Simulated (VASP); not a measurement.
# Zn2Se: phonons from a supercell, part 2 of 3

How does the lattice of Zn2Se vibrate? The cell is invented: it takes the structure of a Materials Project entry for Cu2Se (space group 225 there), with some of its atoms replaced by other elements, volume scaled by an estimate. It may not be a known or stable phase.

VASP 6.6.1; PBE; plane waves and PAW (Se, Zn); invented cell.

So far. Step 2 (Relax the host): The run ended after 4 ionic steps, 0.119 eV below its first step, once forces and stress met EDIFFG = -0.02. The relaxed cell has a = 6.402 Å (conventional setting).

## 3. Tight relaxation

Force constants are second derivatives, so residual forces and stress must first be far smaller than in an ordinary relaxation. Mesh or cutoff differ from the step before, as the input shows, which can move the cell too.

Contents of INCAR:

```
SYSTEM = Zn2Se
PREC = Accurate
ENCUT = 350
EDIFF = 1E-08
NELM = 120
ISMEAR = 1
SIGMA = 0.2
LREAL = .FALSE.
ALGO = Fast
GGA = PE
NBANDS = 21
LORBIT = 11
LWAVE = .FALSE.
LCHARG = .FALSE.
KPAR = 4
IBRION = 1
NSW = 30
ISIF = 3
EDIFFG = -0.002
POTIM = 0.4
```

Contents of POSCAR:

```
Zn2Se
1.0
    0.0000000000      3.2010780896      3.2010780896
    3.2010780896      0.0000000000      3.2010780896
    3.2010780896      3.2010780896      0.0000000000
Se Zn
1 2
Direct
    0.0000000000      0.0000000000      0.0000000000
    0.7500000000      0.7500000000      0.7500000000
    0.2500000000      0.2500000000      0.2500000000
```

Contents of KPOINTS:

```
Automatic mesh
0
Gamma
9 9 9
0 0 0
```

The projector-augmented-wave data sets are Se and Zn (PBE family, release 64).

Started as:

```
> mpirun -np 4 vasp_std
```

The log of the run:

```text
[... set-up lines as in an earlier step ...]
 entering main loop
       N       E                     dE             d eps       ncg     rms          rms(c)
DAV:   1     0.134218219598E+03    0.13422E+03   -0.11602E+04  1470   0.136E+03
DAV:   2     0.275663080447E+01   -0.13146E+03   -0.12664E+03  1525   0.278E+02
DAV:   3    -0.557314615090E+01   -0.83298E+01   -0.82229E+01  1710   0.739E+01
DAV:   4    -0.568714116503E+01   -0.11400E+00   -0.11357E+00  1595   0.857E+00
DAV:   5    -0.568779708480E+01   -0.65592E-03   -0.65588E-03  1675   0.590E-01    0.586E+00
RMM:   6    -0.547601156615E+01    0.21179E+00   -0.57824E-01  1470   0.690E+00    0.368E+00
RMM:   7    -0.546553408903E+01    0.10477E-01   -0.78463E-02  1470   0.276E+00    0.149E+00
RMM:   8    -0.546448385338E+01    0.10502E-02   -0.11590E-02  1470   0.764E-01    0.459E-01
RMM:   9    -0.546425557482E+01    0.22828E-03   -0.28572E-03  1470   0.531E-01    0.894E-02
RMM:  10    -0.546430176619E+01   -0.46191E-04   -0.67202E-04  1471   0.253E-01    0.475E-02
RMM:  11    -0.546431970854E+01   -0.17942E-04   -0.18462E-04  1470   0.147E-01    0.453E-03
RMM:  12    -0.546432251389E+01   -0.28054E-05   -0.23293E-05  1471   0.408E-02    0.114E-02
RMM:  13    -0.546432245810E+01    0.55795E-07   -0.86369E-06  1472   0.312E-02    0.210E-03
RMM:  14    -0.546432249870E+01   -0.40604E-07   -0.11787E-06  1471   0.102E-02    0.115E-03
RMM:  15    -0.546432252672E+01   -0.28019E-07   -0.29021E-07  1453   0.523E-03    0.238E-04
RMM:  16    -0.546432252137E+01    0.53478E-08   -0.73398E-08  1298   0.239E-03
   1 F= -.54643225E+01 E0= -.54636295E+01  d E =-.546432E+01
 BRION: g(F)=  0.105E-43 g(S)=  0.129E-02
 bond charge predicted
       N       E                     dE             d eps       ncg     rms          rms(c)
DAV:   1    -0.548300977762E+01   -0.18687E-01   -0.23275E-01  1735   0.789E+00    0.961E-01
RMM:   2    -0.546725851187E+01    0.15751E-01   -0.61015E-02  1471   0.287E+00    0.325E-01
RMM:   3    -0.546568414444E+01    0.15744E-02   -0.14520E-03  1471   0.299E-01    0.164E-01
RMM:   4    -0.546519871788E+01    0.48543E-03   -0.47491E-04  1470   0.157E-01    0.544E-02
RMM:   5    -0.546514531665E+01    0.53401E-04   -0.14432E-04  1470   0.149E-01    0.194E-02
RMM:   6    -0.546514185991E+01    0.34567E-05   -0.28964E-05  1472   0.514E-02    0.503E-03
RMM:   7    -0.546514353699E+01   -0.16771E-05   -0.39523E-06  1470   0.212E-02    0.382E-03
RMM:   8    -0.546514334601E+01    0.19098E-06   -0.23072E-06  1470   0.146E-02    0.610E-04
RMM:   9    -0.546514334410E+01    0.19090E-08   -0.22514E-07  1465   0.496E-03    0.423E-04
RMM:  10    -0.546514331864E+01    0.25459E-07   -0.53048E-08  1285   0.207E-03    0.112E-04
RMM:  11    -0.546514329806E+01    0.20581E-07   -0.12839E-08   912   0.112E-03    0.211E-04
RMM:  12    -0.546514330170E+01   -0.36443E-08   -0.58096E-09   855   0.787E-04
   2 F= -.54651433E+01 E0= -.54644152E+01  d E =-.820780E-03
[...]
3 F= -.54652367E+01 E0= -.54644911E+01  d E =-.933715E-04
 BRION: g(F)=  0.122E-43 g(S)=  0.158E-05 retain N=  1 mean eig= 1.64
 eig:   1.639
 bond charge predicted
       N       E                     dE             d eps       ncg     rms          rms(c)
DAV:   1    -0.546529600089E+01   -0.59324E-04   -0.76510E-04  1770   0.447E-01    0.554E-02
RMM:   2    -0.546524375459E+01    0.52246E-04   -0.20815E-04  1471   0.167E-01    0.186E-02
RMM:   3    -0.546523820893E+01    0.55457E-05   -0.51501E-06  1471   0.189E-02    0.947E-03
RMM:   4    -0.546523638670E+01    0.18222E-05   -0.17078E-06  1470   0.960E-03    0.314E-03
RMM:   5    -0.546523614505E+01    0.24165E-06   -0.50853E-07  1470   0.885E-03    0.117E-03
RMM:   6    -0.546523616091E+01   -0.15861E-07   -0.10339E-07  1402   0.306E-03    0.309E-04
RMM:   7    -0.546523621804E+01   -0.57126E-07   -0.14110E-08   898   0.122E-03    0.234E-04
RMM:   8    -0.546523621749E+01    0.55024E-09   -0.93631E-09   813   0.990E-04
   4 F= -.54652362E+01 E0= -.54644884E+01  d E =0.455703E-06
 BRION: g(F)=  0.426E-43 g(S)=  0.761E-06 retain N=  1 mean eig= 0.97
 eig:   0.967
 reached required accuracy - stopping structural energy minimisation
```

The job ended after 18 s (4 MPI ranks of AMD EPYC 9R14 (Zen 4), shared host; peak memory 0.57 GiB; 70 s of CPU time).

Parts of OUTCAR (step 3):

```text
  LATTYP: Found a face centered cubic cell.
 ALAT       =     6.4021561792

The static configuration has the point symmetry O_h .

 Found     35 irreducible k-points:

   k-points           NKPTS =     35   k-points in BZ     NKDIM =     35   number of bands    NBANDS=     21

   ENCUT  =  350.0 eV  25.72 Ry    5.07 a.u.   6.91  6.91  6.91*2*pi/ulx,y,z

   NELECT =      30.0000    total number of electrons

 E-fermi :   2.6231

 k-point     1 :       0.0000    0.0000    0.0000
  band No.  band energies     occupation
    ...
     11      -4.2716      2.00000
     12      -0.8350      2.00000
     13       0.1571      2.00000
     14       0.1571      2.00000
     15       0.1571      2.00000
     16       4.3171     -0.00000
     17       4.3171     -0.00000
     18       4.3171     -0.00000
     19       4.4329     -0.00000
     20       9.5831      0.00000
    ...

 k-point     2 :       0.1111    0.0000    0.0000
  band No.  band energies     occupation
    ...
     11      -4.2887      2.00000
     12      -1.4557      2.00000
     13       0.0632      2.00000
     14       0.0632      2.00000
     15       0.6082      2.00000
     16       3.3258     -0.00001
     17       4.5091     -0.00000
     18       4.5091     -0.00000
     19       5.9229     -0.00000
     20       8.7180      0.00000
    ...

  Total       -0.0044400     -0.0044400     -0.0044400      0.0000000      0.0000000     -0.0000000
  in kB       -0.1072894     -0.1072894     -0.1072894      0.0000000      0.0000000     -0.0000000
  external PRESSURE =      -0.1072894 kB  Pullay stress =       0.0000000 kB

  energy-cutoff  :      350.00
  volume of cell :       66.30
      direct lattice vectors                 reciprocal lattice vectors
    -0.000000000  3.212442117  3.212442117    -0.155644828  0.155644828  0.155644828
     3.212442117 -0.000000000  3.212442117     0.155644828 -0.155644828  0.155644828
     3.212442117  3.212442117 -0.000000000     0.155644828  0.155644828 -0.155644828

 POSITION                                       TOTAL-FORCE (eV/Angst)
 -----------------------------------------------------------------------------------
      0.00000     -0.00000      0.00000        -0.000000     -0.000000     -0.000000
      4.81866      4.81866      4.81866         0.000000      0.000000      0.000000
      1.60622      1.60622      1.60622        -0.000000     -0.000000     -0.000000
 -----------------------------------------------------------------------------------
    total drift:                                0.000000      0.000000      0.000000

  FREE ENERGIE OF THE ION-ELECTRON SYSTEM (eV)
  ---------------------------------------------------
  free  energy   TOTEN  =        -5.4652362175 eV

  energy  without entropy=       -5.4629927527  energy(sigma->0) =       -5.46448840

 total charge
# of ion       s       p       d       tot
------------------------------------------
    1        1.518   2.185   0.049   3.751
    2        0.655   0.233   9.743  10.631
    3        0.655   0.233   9.743  10.631
--------------------------------------------------
tot          2.827   2.650  19.536  25.013

[... 3 parts as in an earlier step ...]

[... 7 further parts left out ...]
```

CONTCAR:

```
Zn2Se
   1.00000000000000
    -0.0000000000000000    3.2124421170304442    3.2124421170304442
     3.2124421170304442   -0.0000000000000000    3.2124421170304442
     3.2124421170304442    3.2124421170304442   -0.0000000000000000
  Se              Zn
     1     2
Direct
    -0.0000000000000000    0.0000000000000000   -0.0000000000000000
     0.7500000000000000    0.7500000000000000    0.7500000000000000
     0.2500000000000000    0.2500000000000000    0.2500000000000000
```

The steps of the relaxation:

| step | energy less that of the first step (eV) | largest force (eV/Å) | pressure (GPa) | volume (Å³) |
| --- | --- | --- | --- | --- |
| 1 | 0.0000 | 0.0000 | 0.45 | 65.60 |
| 2 | -0.0008 | 0.0000 | 0.14 | 66.07 |
| 3 | -0.0009 | 0.0000 | 0.02 | 66.28 |
| 4 | -0.0009 | 0.0000 | -0.01 | 66.30 |

| conventional cell, symmetrised | before | after | change |
| --- | --- | --- | --- |
| a (Å) | 6.402 | 6.425 | +0.4 % |
| b (Å) | 6.402 | 6.425 | +0.4 % |
| c (Å) | 6.402 | 6.425 | +0.4 % |
| volume (Å³/atom) | 21.87 | 22.10 | +1.1 % |

The relaxed structure:

```
Se Zn
1.0
     0.00000    3.21244    3.21244
     3.21244    0.00000    3.21244
     3.21244    3.21244    0.00000
Se Zn
1 2
Direct
  0.00000 0.00000 0.00000
  0.75000 0.75000 0.75000
  0.25000 0.25000 0.25000
```

Numbers from this step:

* electronic steps: 45
* free energy (TOTEN): -5.465 eV
* energy at zero smearing: -5.464 eV
* Fermi energy: 2.623 eV
* pressure: -0.01073 GPa

The run ended after 4 ionic steps, 0.001 eV below its first step, once forces and stress met EDIFFG = -0.002.

## 4. Force constants in the supercell

System of this step: Zn2Se. It takes space group Fm-3m (No. 225, cubic). The conventional cell has a = 6.425 Å, b = 6.425 Å, c = 6.425 Å, α = 90.00°, β = 90.00°, γ = 90.00°. Nearest to Se lie 8 Zn at 2.78 Å. Nearest to Zn lie 4 Se at 2.78 Å. it takes the structure of a Materials Project entry for Cu2Se (space group 225 there), with some of its atoms replaced by other elements, volume scaled by an estimate. Farther neighbours and most contacts between anions are not listed.

Each independent atom is moved by 0.015 Å both ways; the forces give the force constants out to half the supercell.

Contents of INCAR:

```
SYSTEM = Zn2Se
PREC = Accurate
ENCUT = 350
EDIFF = 1E-07
NELM = 120
ISMEAR = 1
SIGMA = 0.2
LREAL = .FALSE.
ALGO = Fast
GGA = PE
NBANDS = 148
LWAVE = .FALSE.
LCHARG = .FALSE.
KPAR = 4
IBRION = 6
NSW = 1
NFREE = 2
POTIM = 0.015
ISIF = 0
ADDGRID = .TRUE.
```

Contents of POSCAR:

```
Zn2Se
1.0
    0.0000000000      6.4248842340      6.4248842340
    6.4248842340      0.0000000000      6.4248842340
    6.4248842340      6.4248842340      0.0000000000
Se Zn
8 16
Direct
    0.0000000000      0.0000000000      0.0000000000
    0.0000000000      0.0000000000      0.5000000000
    0.0000000000      0.5000000000      0.0000000000
    0.0000000000      0.5000000000      0.5000000000
    0.5000000000      0.0000000000      0.0000000000
    0.5000000000      0.0000000000      0.5000000000
    0.5000000000      0.5000000000      0.0000000000
    0.5000000000      0.5000000000      0.5000000000
    0.3750000000      0.3750000000      0.3750000000
    0.3750000000      0.3750000000      0.8750000000
    0.3750000000      0.8750000000      0.3750000000
    0.3750000000      0.8750000000      0.8750000000
    0.8750000000      0.3750000000      0.3750000000
    0.8750000000      0.3750000000      0.8750000000
    0.8750000000      0.8750000000      0.3750000000
    0.8750000000      0.8750000000      0.8750000000
    0.1250000000      0.1250000000      0.1250000000
    0.1250000000      0.1250000000      0.6250000000
    0.1250000000      0.6250000000      0.1250000000
    0.1250000000      0.6250000000      0.6250000000
    0.6250000000      0.1250000000      0.1250000000
    0.6250000000      0.1250000000      0.6250000000
    0.6250000000      0.6250000000      0.1250000000
    0.6250000000      0.6250000000      0.6250000000
```

Contents of KPOINTS:

```
Automatic mesh
0
Gamma
4 4 4
0 0 0
```

Started as:

```
> mpirun -np 4 vasp_std
```

The log of the run:

```text
[banner, memory and clock lines left out]
running    4 mpi-ranks, on    1 nodes
 distrk:  each k-point on    1 cores,    4 groups
 distr:  one band on    1 cores,    1 groups

 POSCAR found type information on POSCAR SeZn
 POSCAR found :  2 types and      24 ions
|                                                                             |
|               ----> ADVICE to this user running VASP <----                  |
|                                                                             |
|     You have a (more or less) 'large supercell' and for larger cells it     |
|     might be more efficient to use real-space projection operators.         |
|     Therefore, try LREAL= Auto in the INCAR file.                           |
|     Mind: For very accurate calculation, you might also keep the            |
|     reciprocal projection scheme (i.e. LREAL=.FALSE.).                      |
|                                                                             |

 LDA part: xc-table for (Slater+PW92), standard interpolation
 POSCAR, INCAR and KPOINTS ok, starting setup
 FFT: planning ... GRIDC
 FFT: planning ... GRID_SOFT
 FFT: planning ... GRID
 WAVECAR not read
 entering main loop
       N       E                     dE             d eps       ncg     rms          rms(c)
DAV:   1     0.172148931997E+04    0.17215E+04   -0.84569E+04  2368   0.155E+03
DAV:   2     0.212944240511E+03   -0.15085E+04   -0.14495E+04  2368   0.395E+02
DAV:   3    -0.266817024920E+02   -0.23963E+03   -0.22717E+03  2544   0.145E+02
DAV:   4    -0.450978362013E+02   -0.18416E+02   -0.17836E+02  2688   0.374E+01
DAV:   5    -0.454610892598E+02   -0.36325E+00   -0.36090E+00  2560   0.454E+00    0.163E+01
RMM:   6    -0.437220830818E+02    0.17390E+01   -0.53567E+00  2368   0.796E+00    0.103E+01
RMM:   7    -0.436448022723E+02    0.77281E-01   -0.11822E+00  2371   0.361E+00    0.325E+00
RMM:   8    -0.436418182215E+02    0.29841E-02   -0.17234E-01  2396   0.120E+00    0.101E+00
RMM:   9    -0.436351084991E+02    0.67097E-02   -0.41827E-02  2368   0.696E-01    0.325E-01
RMM:  10    -0.436349761503E+02    0.13235E-03   -0.60699E-03  2402   0.280E-01    0.886E-02
RMM:  11    -0.436353636146E+02   -0.38746E-03   -0.15763E-03  2384   0.102E-01    0.309E-02
RMM:  12    -0.436353928355E+02   -0.29221E-04   -0.27837E-04  2380   0.513E-02    0.194E-02
RMM:  13    -0.436354047610E+02   -0.11926E-04   -0.10101E-04  2390   0.385E-02    0.176E-02
RMM:  14    -0.436354019542E+02    0.28068E-05   -0.26276E-05  2411   0.192E-02    0.324E-03
RMM:  15    -0.436354024226E+02   -0.46835E-06   -0.50490E-06  2403   0.547E-03    0.308E-03
RMM:  16    -0.436354024360E+02   -0.13439E-07   -0.40013E-07  1580   0.164E-03
   1 F= -.43635402E+02 E0= -.43633549E+02  d E =-.555895E-02
 Found     2 degrees of freedom:
 Finite differences POTIM= 0.01500 DOF=   2
 bond charge predicted
       N       E                     dE             d eps       ncg     rms          rms(c)
DAV:   1    -0.436346981716E+02    0.70425E-03   -0.17003E-01  3992   0.643E-01    0.124E-01
RMM:   2    -0.436352742987E+02   -0.57613E-03   -0.62183E-03  3848   0.163E-01    0.305E-02
RMM:   3    -0.436353270948E+02   -0.52796E-04   -0.67921E-04  3879   0.593E-02    0.198E-02
RMM:   4    -0.436353342346E+02   -0.71397E-05   -0.11385E-04  3936   0.293E-02    0.110E-02
RMM:   5    -0.436353349943E+02   -0.75971E-06   -0.21617E-05  3891   0.140E-02    0.629E-03
RMM:   6    -0.436353354420E+02   -0.44773E-06   -0.45162E-06  3595   0.555E-03    0.332E-03
RMM:   7    -0.436353355065E+02   -0.64516E-07   -0.88428E-07  2909   0.244E-03
   2 F= -.43635336E+02 E0= -.43633481E+02  d E =-.556208E-02
[...]
3 F= -.43635336E+02 E0= -.43633481E+02  d E =-.556211E-02
[...]
4 F= -.43635249E+02 E0= -.43633397E+02  d E =-.555708E-02
 Finite differences progress:
  Degree of freedom:   2/  2
  Displacement:        1/  2
  Total:               3/  4
 bond charge predicted
       N       E                     dE             d eps       ncg     rms          rms(c)
DAV:   1    -0.436345454469E+02    0.70367E-03   -0.34151E+00  5472   0.485E+00    0.949E-02
RMM:   2    -0.436351659756E+02   -0.62053E-03   -0.63879E-03  5328   0.263E-01    0.537E-02
RMM:   3    -0.436352380889E+02   -0.72113E-04   -0.77047E-04  5332   0.915E-02    0.272E-02
RMM:   4    -0.436352470416E+02   -0.89527E-05   -0.12794E-04  5455   0.416E-02    0.104E-02
RMM:   5    -0.436352493841E+02   -0.23425E-05   -0.21891E-05  5349   0.157E-02    0.495E-03
RMM:   6    -0.436352497340E+02   -0.34992E-06   -0.43350E-06  5409   0.777E-03    0.352E-03
RMM:   7    -0.436352498083E+02   -0.74313E-07   -0.81331E-07  4786   0.303E-03
   5 F= -.43635250E+02 E0= -.43633397E+02  d E =-.555720E-02
 Finite differences progress:
  Degree of freedom:   2/  2
  Displacement:        2/  2
  Total:               4/  4
```

It took 10 min on 4 MPI ranks; peak memory 5 GiB.

[end of part 2 of 3]

[Lines on the potential files, build, host, timing and source positions are cut from VASP's logs without a mark.]

[Logs are printed without paths, hosts, clocks, repeated set-up lines and the standing remarks that a program may print on its own settings, such as how far it seeks lower states.]

[Hosts, paths, dates, database ids (printed as entryN), source tags and the programs' standing remarks are cut or masked in the printed files.]

[Runs that stopped without an error message from VASP are left out.]
